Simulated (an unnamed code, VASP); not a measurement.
# CaF2 (Fluorite) in two plane-wave programs

One calculation is typed for both programs; each brings its own data sets and cutoff. How far apart do they land? The cell is taken from a series of runs on this material, whose earlier steps may have relaxed, scaled, displaced or heated it; both programs get it as it stands.

Calculated with the unnamed code; plane waves, with VASP 6.6.1 beside it; single point at PBE.

## (1) The structure

The structure is cubic, space group Fm-3m (No. 225). The conventional cell has a = 5.462 Å, b = 5.462 Å, c = 5.462 Å, α = 90.00°, β = 90.00°, γ = 90.00°. Nearest to Ca lie 8 F at 2.37 Å. F has 4 Ca at 2.37 Å nearest. Farther neighbours and most contacts between anions are not listed.

Coordinates:

```cif
data_structure
_symmetry_space_group_name_H-M 'Fm-3m'
_symmetry_Int_Tables_number 225
_cell_length_a 5.4620
_cell_length_b 5.4620
_cell_length_c 5.4620
_cell_angle_alpha 90.000
_cell_angle_beta 90.000
_cell_angle_gamma 90.000
_cell_volume 162.95
loop_
_atom_site_label
_atom_site_type_symbol
_atom_site_symmetry_multiplicity
_atom_site_Wyckoff_symbol
_atom_site_fract_x
_atom_site_fract_y
_atom_site_fract_z
_atom_site_occupancy
Ca1 Ca 4 a 0.00000 0.00000 0.00000 1
F1 F 8 c 0.25000 0.25000 0.75000 1
```

## (2) the unnamed code: single point, PBE

The unnamed code runs on its default PAW (the set named soft_2) files.

A single point gives forces, pressure and levels at one fixed geometry, so differences don't come from the geometry; what else differs is listed under the comparison.

The input, input.yaml:

```yaml
crystal:
  lattice:
    - [0.0, 2.731, 2.731]
    - [2.731, 0.0, 2.731]
    - [2.731, 2.731, 0.0]
  atoms:
    - { symbol: Ca, position: [0.0, 0.0, 0.0] }
    - { symbol: F, position: [0.75, 0.75, 0.75] }
    - { symbol: F, position: [0.25, 0.25, 0.25] }
hamiltonian:
  xc: pbe
  pseudopotentials: { kind: paw }
kpoints:
  mp_grid: { grid: [6, 6, 6] }
  band_path:
    path:
      - [0.0, 0.0, 0.0]
      - [0.18182, 0.0, 0.18182]
      - [0.36364, 0.0, 0.36364]
      - [0.5, 0.0, 0.5]
      - [0.5, 0.09091, 0.59091]
      - [0.5, 0.18182, 0.68182]
      - [0.5, 0.25, 0.75]
      - [0.45455, 0.29545, 0.75]
      - [0.40909, 0.34091, 0.75]
      - [0.375, 0.375, 0.75]
      - [0.20455, 0.20455, 0.40909]
      - [0.06818, 0.06818, 0.13636]
      - [0.04545, 0.04545, 0.04545]
      - [0.22727, 0.22727, 0.22727]
      - [0.40909, 0.40909, 0.40909]
      - [0.51136, 0.47727, 0.51136]
      - [0.55682, 0.38636, 0.55682]
      - [0.60227, 0.29545, 0.60227]
      - [0.61364, 0.25, 0.63636]
      - [0.56818, 0.25, 0.68182]
      - [0.51136, 0.25, 0.73864]
      - [0.5, 0.29545, 0.70455]
      - [0.5, 0.38636, 0.61364]
      - [0.5, 0.47727, 0.52273]
      - [0.47727, 0.47727, 0.54545]
      - [0.43182, 0.43182, 0.63636]
      - [0.38636, 0.38636, 0.72727]
      - [0.60227, 0.20455, 0.60227]
      - [0.55682, 0.11364, 0.55682]
      - [0.5, 0.0, 0.5]
    npoints: 1
scf:
  occupations: { method: gaussian, width: 0.01 }
  n_extra_bands: 7
output:
  forces: true
  stress: true
  eigenvalues: true
  write_density: true
  write_potential: true
  elf: true
  volumetric_format: npy
```

The run is started by

```sh
> dft run input.yaml --threads 2 --pin off --max-ram 4608MiB --backend cpu --events-out ev --progress --plain --runs-dir out
```

Numbers of over 12 decimals in the logs are rounded to 6 here.

Log:

```text
scf.n_extra_bands = 7 over 12 filled bands (N_el = 24.0): the run solves 19 bands
Engine: dft, aarch64-unknown-linux-gnu
Pseudopotentials: kind: paw
Pseudopotential: Ca, paw, valence charge 10, recommended cutoff 420 eV (normal), Ca.paw
Pseudopotential: F, paw, valence charge 7, recommended cutoff 420 eV (normal), F.paw
Functional definition: PBE
  parameter kappa = 0.804
  parameter beta = 0.066725
  exchange = pbe_x(kappa = kappa, mu = beta*pi^2/3)
  correlation = pbe_c(beta = beta)
Crystal: 3 atoms, lattice volume = 40.738 Å³
Basis set: ecut = 420 eV, 821 PW (Γ), exchange–correlation on 54×54×54 points (8 copies of the dense FFT grid, shifted against one another)
Bands: 19, of which v1, the nominal top of the filled ones, is band 12 counted from 1 (11 counted from 0)
Symmetry: 48 space group operations
Space group: Fm-3m (ITA 225), of the structure as read, at distance tolerance 3.4e-5 Å
k-points: 16 of 216
Non-local potential: Ca, projectors of the file, l = 0: 3, l = 1: 2, l = 2: 2
Non-local potential: F, projectors of the file, l = 0: 2, l = 1: 2, l = 2: 1
PAW form: soft (Blöchl's): semilocal exchange-correlation on the pseudo side does not see the compensation charge
PAW one-centre angular grid: Ca, 110 points (default); XC on 64 Gauss nodes
PAW one-centre angular grid: F, 110 points (default); XC on 64 Gauss nodes
Initial density: superposition of atomic densities (neutral atoms: chi_scale 0, normalization atom), corrected by the library's trained network
Initial wavefunctions: pseudopotential atomic-orbital guess
Functional: x = pbe(κ = 0.804, μ = 0.219515), c = pbe(β = 0.066725)
SCF iter   1: F=—  HF=-3439.803403 eV  |F-HF|=—  |Δ(HF+E_count)|=         —  Δρ=1.09e-3  dr2=3.48e-4  ethr=1.77e-3  ⟨swp⟩=7.2  Hψ=1838  notcnv=0
preconditioner: auto → none  [insulator: Δε(μ)=7.307 eV  Ē_g=19.753 eV  σ=0.010 eV  W_gap=1.00  n_scr=14 (ndim 8)  ℏωp=27.3 eV  f_vac=0.118  D(μ)=0.00/eV (n_scr^D=0)  ε∞_Penn≈2.9]
SCF iter   2: F=—  HF=-3439.803842 eV  |F-HF|=—  |Δ(HF+E_count)|=   4.39e-4  Δρ=1.49e-3  dr2=6.61e-4  ethr=1.45e-6  ⟨swp⟩=2.0  Hψ=710  notcnv=0  defer=20
SCF iter   3: F=—  HF=-3439.803699 eV  |F-HF|=—  |Δ(HF+E_count)|=   1.42e-4  Δρ=5.06e-4  dr2=8.80e-5  ethr=1.45e-6  ⟨swp⟩=2.1  Hψ=483  notcnv=0  defer=20
SCF iter   4: F=—  HF=-3439.803459 eV  |F-HF|=—  |Δ(HF+E_count)|=   2.40e-4  Δρ=1.27e-4  dr2=5.51e-6  ethr=3.67e-7  ⟨swp⟩=2.2  Hψ=496  notcnv=0  defer=20
iter 5 did not close the SCF: its close was put off for the readings that it lacked (scf_convergence_deferred on its scf_iter line)
SCF iter   5: F=-3439.803463 eV  HF=-3439.803463 eV  |F-HF|=2.60e-8  |Δ(HF+E_count)|=   3.53e-6  Δρ=1.23e-5  dr2=4.85e-8  ethr=2.29e-8  ⟨swp⟩=2.0  Hψ=384  notcnv=0  defer=20
SCF iter   6: F=-3439.803463 eV  HF=-3439.803463 eV  |F-HF|=1.60e-8  |Δ(HF+E_count)|=   5.90e-9  Δρ=7.49e-6  dr2=2.02e-8  ethr=2.02e-10  ⟨swp⟩=8.9  Hψ=1829  notcnv=0
SCF 1 converged in 6 iterations: F = -3439.803463 eV  dr2 = 2.02e-8
  greatest PAW one-centre occupation: 0.995 electrons in one spin orbital (limit 2), on the Ca atom at site 0 (counted from 0), in its partial waves of l = 0
NSCF: frozen V_eff on 30 k-points
SCF converged after 6 iterations
Free energy (F): -3439.803463 eV
Harris-Foulkes:  -3439.803463 eV  (|F-HF|=1.60e-8)
Internal energy: -3439.803463 eV  (E = F + TS)
E sigma→0 (E₀):  -3439.803463 eV
Fermi energy:    6.976934 eV
--- Per-component energies (eV) ---
  E_band       = -186.472107
  E_kinetic    = 694.017295
  E_local      = -1788.704051  (includes V_loc(G=0)·N_el)
  E_nonlocal   = 210.139418
  E_hartree    = 636.783590
  E_xc         = -299.059671
  E_vxc        = -378.627503  (∫ρ·V_xc dr)
  E_paw        = -1259.593788  (= ΣΔE_a)
  E_vpaw       = -196.872182  (= ΣTr[D̂ρ^β])
  E_aug_tail   = 0.004108  (compensation charges beyond the density's cutoff)
  E_ewald      = -1633.390363
  E_smearing   = -0.000000  (= −TS)
  E_closure    = 0.000000  (closes the sum)
  Σ components = -3439.803463   (vs F -3439.803463, Δ=0.00e0)
--- Forces (eV/Å), atoms counted from 1 ---
  atom   1  Ca    -0.00000000     0.00000000     0.00000000
  atom   2  F     -0.00000000    -0.00000000    -0.00000000
  atom   3  F     -0.00000000    -0.00000000     0.00000000
  max |Σ_I F_I| component: 8.10e-18 eV/Å
--- Stress (GPa, compression-positive) ---
        2.205881       0.000000       0.000000
       -0.000000       2.205881       0.000000
        0.000000       0.000000       2.205881
  P = ⅓ Tr σ = 2.2059 GPa (22.059 kbar)
--- Band table (eV; the first three rows and the last of 16) ---
  k-point 0: bands = [... 8 lower, 1.2230, 3.0720, 3.0720, 3.0720, 10.6272, 12.4973, 12.4973, 14.5514, ... 3 higher]
  k-point 1: bands = [... 8 lower, 1.4388, 2.7735, 2.9489, 2.9489, 11.3000, 12.5525, 12.5525, 14.3142, ... 3 higher]
  k-point 2: bands = [... 8 lower, 1.8555, 2.2845, 2.6733, 2.6733, 12.5037, 12.6602, 12.6602, 14.1250, ... 3 higher]
  k-point 15: bands = [... 8 lower, 1.9754, 2.6161, 3.0227, 3.2650, 11.6802, 13.0259, 13.1743, 13.5996, ... 3 higher]
```

Wall time 1.6 s (2 threads of Arm Neoverse N1, shared host); peak memory 0.27 GiB.

The column dr2 measures how far the density is from self-consistency, as an energy; F and HF (Harris–Foulkes) agree once it is small.

## (3) VASP: single point, PBE

The same cell, functional, mesh and smearing now go to VASP, with its own data sets and cutoff.

Lines of VASP's logs that name or quote its potential files are left out.

The input, INCAR:

```
SYSTEM = CaF2
PREC = Accurate
ENCUT = 1240
EDIFF = 1E-06
NELM = 100
ISMEAR = 0
SIGMA = 0.01
LREAL = .FALSE.
ALGO = Normal
GGA = PE
NBANDS = 18
LORBIT = 11
LWAVE = .FALSE.
LCHARG = .FALSE.
KPAR = 2
ISIF = 2
```

The input, POSCAR:

```
CaF2
1.0
    0.0000000000      2.7310000000      2.7310000000
    2.7310000000      0.0000000000      2.7310000000
    2.7310000000      2.7310000000      0.0000000000
Ca F
1 2
Direct
    0.0000000000      0.0000000000      0.0000000000
    0.7500000000      0.7500000000      0.7500000000
    0.2500000000      0.2500000000      0.2500000000
```

The input, KPOINTS:

```
Automatic mesh
0
Gamma
6 6 6
0 0 0
```

Potentials, in the order of the species: Ca_sv and F_h (PBE family, release 64).

The run is started by

```sh
> mpirun -np 2 vasp_std
```

Log:

```text
[banner, memory and clock lines left out]
running    2 mpi-ranks, on    1 nodes
 distrk:  each k-point on    1 cores,    2 groups
 distr:  one band on    1 cores,    1 groups

 POSCAR found type information on POSCAR CaF
 POSCAR found :  2 types and       3 ions
 LDA part: xc-table for (Slater+PW92), standard interpolation
 POSCAR, INCAR and KPOINTS ok, starting setup
 FFT: planning ... GRIDC
 FFT: planning ... GRID_SOFT
 FFT: planning ... GRID
 WAVECAR not read
 entering main loop
       N       E                     dE             d eps       ncg     rms          rms(c)
DAV:   1     0.362617888998E+03    0.36262E+03   -0.21926E+04   576   0.264E+03
DAV:   2     0.277281164203E+02   -0.33489E+03   -0.32402E+03   722   0.504E+02
DAV:   3    -0.171481646911E+02   -0.44876E+02   -0.43921E+02   658   0.162E+02
DAV:   4    -0.186052732502E+02   -0.14571E+01   -0.14553E+01   892   0.285E+01
DAV:   5    -0.186297786021E+02   -0.24505E-01   -0.24500E-01   758   0.324E+00    0.815E+00
DAV:   6    -0.173217574607E+02    0.13080E+01   -0.58589E+00   702   0.176E+01    0.327E+00
DAV:   7    -0.173230396949E+02   -0.12822E-02   -0.18827E-01   668   0.440E+00    0.182E+00
DAV:   8    -0.173400224422E+02   -0.16983E-01   -0.47883E-02   724   0.280E+00    0.240E-01
DAV:   9    -0.173436472230E+02   -0.36248E-02   -0.90338E-03   792   0.695E-01    0.150E-01
DAV:  10    -0.173443840230E+02   -0.73680E-03   -0.15667E-03   636   0.350E-01    0.256E-02
DAV:  11    -0.173444093256E+02   -0.25303E-04   -0.82251E-05   790   0.818E-02    0.129E-02
DAV:  12    -0.173444186326E+02   -0.93070E-05   -0.18885E-05   682   0.378E-02    0.565E-03
DAV:  13    -0.173444182546E+02    0.37799E-06   -0.57030E-06   778   0.197E-02
   1 F= -.17344418E+02 E0= -.17344418E+02  d E =-.843215E-24
```

Parts of OUTCAR (step 3):

```text
ion  position               nearest neighbor table
   1  0.000  0.000  0.000-
   2  0.750  0.750  0.750-
   3  0.250  0.250  0.250-

  LATTYP: Found a face centered cubic cell.
 ALAT       =     5.4620000000

 Subroutine GETGRP returns: Found 48 space group operations
 (whereof 48 operations were pure point group operations)

The static configuration has the point symmetry O_h .

 Found     16 irreducible k-points:

   k-points           NKPTS =     16   k-points in BZ     NKDIM =     16   number of bands    NBANDS=     18

   dimension x,y,z NGX =    48 NGY =   48 NGZ =   48
   dimension x,y,z NGXF=    96 NGYF=   96 NGZF=   96

   ENCUT  = 1240.0 eV  91.14 Ry    9.55 a.u.  11.09 11.09 11.09*2*pi/ulx,y,z

   NELECT =      24.0000    total number of electrons

 k-points in reciprocal lattice and weights: Automatic mesh
   0.00000000  0.00000000  0.00000000       0.005
   0.16666667  0.00000000  0.00000000       0.037
   0.33333333  0.00000000  0.00000000       0.037
   0.50000000  0.00000000  0.00000000       0.019
   0.16666667  0.16666667  0.00000000       0.028
   0.33333333  0.16666667  0.00000000       0.111
   0.50000000  0.16666667  0.00000000       0.111
  -0.33333333  0.16666667  0.00000000       0.111
  -0.16666667  0.16666667  0.00000000       0.056
[...]
-0.33333333  0.33333333  0.16666667       0.111
  -0.33333333  0.50000000  0.16666667       0.056

 average (electrostatic) potential at core
       1 -45.3998       2-131.2264       3-131.2264

 E-fermi :  -0.4791

 k-point     1 :       0.0000    0.0000    0.0000
  band No.  band energies     occupation
    ...
      8      -2.6549      2.00000
      9      -2.6549      2.00000
     10      -0.8029      2.00000
     11      -0.8029      2.00000
     12      -0.8029      2.00000
     13       6.7366      0.00000
     14       8.6244      0.00000
     15       8.6244      0.00000
     16      10.6842      0.00000
     17      10.6842      0.00000
    ...

 k-point     2 :       0.1667    0.0000    0.0000
  band No.  band energies     occupation
    ...
      8      -2.5331      2.00000
      9      -2.4383      2.00000
     10      -1.1019      2.00000
     11      -0.9257      2.00000
     12      -0.9257      2.00000
     13       7.4104      0.00000
     14       8.6799      0.00000
     15       8.6799      0.00000
     16      10.4461      0.00000
     17      10.6163      0.00000
    ...

 k-point     3 :       0.3333    0.0000    0.0000
  band No.  band energies     occupation
    ...
      8      -2.2491      2.00000
      9      -2.0193      2.00000
     10      -1.5927      2.00000
     11      -1.2007      2.00000
     12      -1.2007      2.00000
     13       8.6205      0.00000
     14       8.7880      0.00000
     15       8.7880      0.00000
     16      10.2529      0.00000
     17      10.4808      0.00000
    ...

  Total        0.5767872      0.5767872      0.5767872      0.0000000     -0.0000000      0.0000000
  in kB       22.6845974     22.6845974     22.6845974      0.0000000     -0.0000000      0.0000000
  external PRESSURE =      22.6845974 kB  Pullay stress =       0.0000000 kB

  energy-cutoff  :     1240.00
  volume of cell :       40.74
      direct lattice vectors                 reciprocal lattice vectors
     0.000000000  2.731000000  2.731000000    -0.183083120  0.183083120  0.183083120
     2.731000000  0.000000000  2.731000000     0.183083120 -0.183083120  0.183083120
     2.731000000  2.731000000  0.000000000     0.183083120  0.183083120 -0.183083120

 POSITION                                       TOTAL-FORCE (eV/Angst)
 -----------------------------------------------------------------------------------
      0.00000      0.00000      0.00000         0.000000     -0.000000      0.000000
      4.09650      4.09650      4.09650        -0.000000     -0.000000      0.000000
      1.36550      1.36550      1.36550         0.000000      0.000000     -0.000000
 -----------------------------------------------------------------------------------
    total drift:                               -0.000000     -0.000000      0.000000

  FREE ENERGIE OF THE ION-ELECTRON SYSTEM (eV)
  ---------------------------------------------------
  free  energy   TOTEN  =       -17.3444182546 eV

  energy  without entropy=      -17.3444182546  energy(sigma->0) =      -17.34441825

 total charge
# of ion       s       p       d       tot
------------------------------------------
    1        2.021   5.870   0.216   8.106
    2        1.286   3.224   0.000   4.510
    3        1.286   3.224   0.000   4.510
--------------------------------------------------
tot          4.593  12.317   0.216  17.126

[... 3 further parts left out ...]
```

The run ends at a pressure of 2.27 GPa.

## (4) Comparison

Known differences besides the potentials themselves: the cutoff is 420 eV in the unnamed code and 1240 eV in VASP; VASP leaves aspherical gradient terms in its spheres out (LASPH is not set), the unnamed code keeps them. Total energies have different zeros and are not compared.

The two programs side by side:

```
                                        quantity  unnamed  VASP  difference
                                  pressure (GPa)    2.21   2.27       -0.06
pressure without the unnamed code's Pulay correction (GPa)    1.64   2.27       -0.63
                          gap on the k mesh (eV)   7.301  7.284      +0.017
```

A gap on the mesh is an upper bound, since the band edges may lie between its points. The unnamed code's pressure holds a Pulay correction of 0.57 GPa; VASP's holds none.

## (5) Results

```yaml
difference_in_gap_on_the_k_mesh_single_point_pbe: 0.017 eV
```

**Reading.** The difference in gap on the k mesh is 0.017 eV (single point, PBE), within the 0.08 eV picked in this series as the mark of a large difference. Such differences can come from data sets, numerical settings and the points named under the comparisons, not from the functional's error against experiment.

[Lines on the potential files, build, host, timing and source positions are cut from VASP's logs without a mark.]

[Logs are printed without paths, hosts, clocks, repeated set-up lines and the standing remarks that a program may print on its own settings, such as how far it seeks lower states.]

[Hosts, paths, dates, database ids (printed as entryN), source tags and the programs' standing remarks are cut or masked in the printed files.]
